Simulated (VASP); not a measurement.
# Ca4Co in VASP: single point with PBEsol

Aim: the single point of Ca4Co with PBEsol.

All numbers are computed with VASP 6.6.1; they aren't measurements. Logs are shortened: lines on timing, memory, paths and dates and some standing lists are left out, and cuts for length are marked.

**1. The cell of the first run**

The cell holds a slab with vacuum, 5 atoms: a = 4.323 Å, b = 4.323 Å, c = 25.485 Å, α = 90.00°, β = 90.00°, γ = 90.00°.

**2. Single point, PBEsol, collinear spin, ferromagnetic start**

Input file INCAR:

```
SYSTEM = Ca4Co
PREC = Accurate ; ENCUT = 520
EDIFF = 1E-6 ; ISMEAR = 0
SIGMA = 0.1 ; LREAL = .False.
LASPH = .True. ; NELM = 150
ALGO = Normal ; ISIF = 2
LWAVE = .False. ; LCHARG = .False.
ISPIN = 2 ; MAGMOM = 0 0 0 0 3
LORBIT = 11 ; LMAXMIX = 4
LDIPOL = .True. ; IDIPOL = 3
DIPOL = 0.5 0.5 0.510 ; GGA = PS
NBANDS = 36
```

Input file KPOINTS:

```
Automatic mesh
0
Gamma
  7 7 1
  0 0 0
```

Input file POSCAR:

```
Ca4Co
1.0
    4.3230137468      0.0000000000      0.0000000000
    0.0000000000      4.3230137468      0.0000000000
    0.0000000000      0.0000000000     25.4845206202
Ca Co
4 1
Direct
    0.5000000000      0.5000000000      0.3335358011
    0.0000000000      0.0000000000      0.4183522630
    0.5000000000      0.5000000000      0.4999293907
    0.0000000000      0.0000000000      0.5969350403
    0.0000000000      0.0000000000      0.7009734569
```

Potentials or basis: VASP PAW PBE potentials, release 64 (Ca_sv, Co).

On the command line:

```
$ cat potpaw_PBE.64/Ca_sv/POTCAR potpaw_PBE.64/Co/POTCAR > POTCAR
$ mpirun -np 1 vasp_std > vasp.out
```

OUTCAR:

```text
SYSTEM = Ca4Co
   PREC = Accurate
   ENCUT = 520
   EDIFF = 1E-6
   ISMEAR = 0
   LREAL = .False.
   LASPH = .True.
   NELM = 150
   ISIF = 2
   ISPIN = 2
   LORBIT = 11
   GGA = PS

 ion  position               nearest neighbor table
   1  0.500  0.500  0.334-
   2  0.000  0.000  0.418-
   3  0.500  0.500  0.500-
   4  0.000  0.000  0.597-   5 2.65
   5  0.000  0.000  0.701-   4 2.65

  LATTYP: Found a simple tetragonal cell.
 ALAT       =     4.3230137468
 C/A-ratio  =     5.8950820221

  Lattice vectors:

 A1 = (   4.3230137468,   0.0000000000,   0.0000000000)
 A2 = (   0.0000000000,   4.3230137468,   0.0000000000)
 A3 = (   0.0000000000,   0.0000000000,  25.4845206202)

Analysis of symmetry for initial positions (statically):
=====================================================================
 Subroutine PRICEL returns:
 Original cell was already a primitive cell.

 Routine SETGRP: Setting up the symmetry group for a
 simple tetragonal supercell.

 Subroutine GETGRP returns: Found  8 space group operations
 (whereof  8 operations were pure point group operations)
 out of a pool of 16 trial point group operations.

The static configuration has the point symmetry C_4v.

Analysis of symmetry for dynamics (positions and initial velocities):
=====================================================================
 Subroutine PRICEL returns:
 Original cell was already a primitive cell.

 Routine SETGRP: Setting up the symmetry group for a
 simple tetragonal supercell.

 Subroutine GETGRP returns: Found  8 space group operations
 (whereof  8 operations were pure point group operations)
 out of a pool of 16 trial point group operations.

The dynamic configuration has the point symmetry C_4v.

Analysis of structural, dynamic, and magnetic symmetry:
=====================================================================
 Subroutine PRICEL returns:
 Original cell was already a primitive cell.

 Routine SETGRP: Setting up the symmetry group for a
 simple tetragonal supercell.

 Subroutine GETGRP returns: Found  8 space group operations
 (whereof  8 operations were pure point group operations)
 out of a pool of 16 trial point group operations.

The overall configuration has the point symmetry C_4v.

 Subroutine INISYM returns: Found  8 space group operations
[... 121 lines left out ...]
  energy-cutoff  :      520.00
  volume of cell :      476.27
 maximum number of plane-waves:     12898
   NGX = 17   NGY = 17   NGZ = 95

 dipolmoment           0.000000      0.000000     -0.021997 electrons x Angstroem

 number of electron      49.0000000 magnetization       1.9400167

 dipolmoment           0.000000      0.000000      0.145952 electrons x Angstroem

 Free energy of the ion-electron system (eV)
  ---------------------------------------------------
  ext. energy  EPLUGINS =         0.00000000
  ---------------------------------------------------
  free energy    TOTEN  =       -10.64039262 eV

  energy without entropy =      -10.57206686  energy(sigma->0) =      -10.60622974

 E-fermi :  -1.1837     XC(G=0):  -3.9974

 val. band max:       -1.1847755465   @ k =   0.2857   0.1429   0.0000
 cond. band min:      -1.1595380675   @ k =   0.2857   0.1429   0.0000
 fundamental gap:      0.0252374790
 Fermi energy:        -1.1836972103

 spin component 1

 k-point     1 :       0.0000    0.0000    0.0000
  band No.  band energies     occupation
      1     -43.7190      1.00000
      2     -43.1135      1.00000
      3     -42.9040      1.00000
      4     -42.8828      1.00000
      5     -24.7978      1.00000
      6     -24.7397      1.00000
[... 379 lines left out ...]
     35       0.5032      0.00000
     36       0.5809      0.00000
 Fermi energy:        -1.1836972103

 spin component 2

 k-point     1 :       0.0000    0.0000    0.0000
  band No.  band energies     occupation
      1     -43.7211      1.00000
      2     -43.1224      1.00000
      3     -42.9400      1.00000
      4     -42.9083      1.00000
      5     -24.8014      1.00000
      6     -24.7413      1.00000
[... 379 lines left out ...]
     35       0.6076      0.00000
     36       0.7466      0.00000

------------------------ aborting loop because EDIFF is reached ----------------------------------------

 vacuum level on the upper side and lower side of the slab       (xc-potential included)         0.746        -0.644

  FORCE on cell =-STRESS in cart. coord.  units (eV):
  Direction    XX          YY          ZZ          XY          YZ          ZX
  --------------------------------------------------------------------------------------
  -------------------------------------------------------------------------------------
  Total       -2.1913429     -2.1913429     -0.0119881      0.0000000     -0.0000000      0.0000000
  in kB       -7.3717607     -7.3717607     -0.0403283      0.0000000     -0.0000000      0.0000000
  external PRESSURE =      -4.9279499 kB  Pullay stress =       0.0000000 kB

 VOLUME and BASIS-vectors are now :
 -----------------------------------------------------------------------------
  energy-cutoff  :      520.00
  volume of cell :      476.27
      direct lattice vectors                 reciprocal lattice vectors
     4.323013747  0.000000000  0.000000000     0.231320106  0.000000000  0.000000000
     0.000000000  4.323013747  0.000000000     0.000000000  0.231320106  0.000000000
     0.000000000  0.000000000 25.484520620     0.000000000  0.000000000  0.039239506

 POSITION                                       TOTAL-FORCE (eV/Angst)
 -----------------------------------------------------------------------------------
      2.16151      2.16151      8.50000        -0.000000     -0.000000     -0.020534
      0.00000      0.00000     10.66151        -0.000000      0.000000      0.008767
      2.16151      2.16151     12.74046         0.000000      0.000000      0.011003
      0.00000      0.00000     15.21260        -0.000000      0.000000      0.022692
      0.00000      0.00000     17.86397         0.000000      0.000000     -0.021928
 -----------------------------------------------------------------------------------
    total drift:                                0.000000     -0.000000      0.001015

  FREE ENERGIE OF THE ION-ELECTRON SYSTEM (eV)
  ---------------------------------------------------
  free  energy   TOTEN  =       -10.6403926219 eV

  energy  without entropy=      -10.5720668645  energy(sigma->0) =      -10.60622974

 vacuum level on the upper side and lower side of the slab         2.938         1.526

 total charge

# of ion       s       p       d       tot
------------------------------------------
    1        2.095   5.819   0.139   8.053
    2        2.087   5.830   0.178   8.095
    3        2.087   5.832   0.155   8.074
    4        2.081   5.826   0.199   8.106
    5        0.502   0.026   7.195   7.723
--------------------------------------------------
tot          8.852  23.333   7.866  40.051

 magnetization (x)

# of ion       s       p       d       tot
------------------------------------------
    1       -0.000  -0.001  -0.001  -0.002
    2       -0.000  -0.001  -0.004  -0.005
    3       -0.000  -0.001  -0.008  -0.010
    4       -0.003  -0.004  -0.058  -0.066
    5        0.071  -0.004   2.044   2.111
--------------------------------------------------
tot          0.067  -0.011   1.973   2.029
```

stdout:

```text
POSCAR found type information on POSCAR CaCo
 POSCAR found :  2 types and       5 ions
 scaLAPACK will be used
 -----------------------------------------------------------------------------
|                                                                             |
|                                                                             |
|     You enforced a specific xc type in the INCAR file but a different       |
|     I HOPE YOU KNOW WHAT YOU ARE DOING!                                     |
|                                                                             |
 -----------------------------------------------------------------------------

 LDA part: xc-table for (Slater+PW92), standard interpolation
 POSCAR, INCAR and KPOINTS ok, starting setup
 FFT: planning ... GRIDC
 FFT: planning ... GRID_SOFT
 FFT: planning ... GRID
 WAVECAR not read
 entering main loop
```

Run time: 23 min. Hardware: 1 thread of Intel Xeon (Emerald Rapids), shared host; peak memory 0.78 GiB.

What came out:

```yaml
Free_energy: -10.6404 eV
Largest_force: 0.023 eV/Å
Net_moment: 1.94 μB per cell
Site_moments: Ca -0.00, -0.01, -0.07 (each value once); Co +2.11 μB
Valence_electrons_inside_the_program's_atomic_spheres: Ca 8.05, 8.10, 8.07, 8.11; Co 7.72
```

Forces on the atoms (eV/Å):
```
Ca   0.000  0.000 -0.021
Ca   0.000  0.000  0.009
Ca   0.000  0.000  0.011
Ca   0.000  0.000  0.023
Co   0.000  0.000 -0.022
```

Caveat: the PAW data sets were made with another functional, which shifts forces and pressure a little.
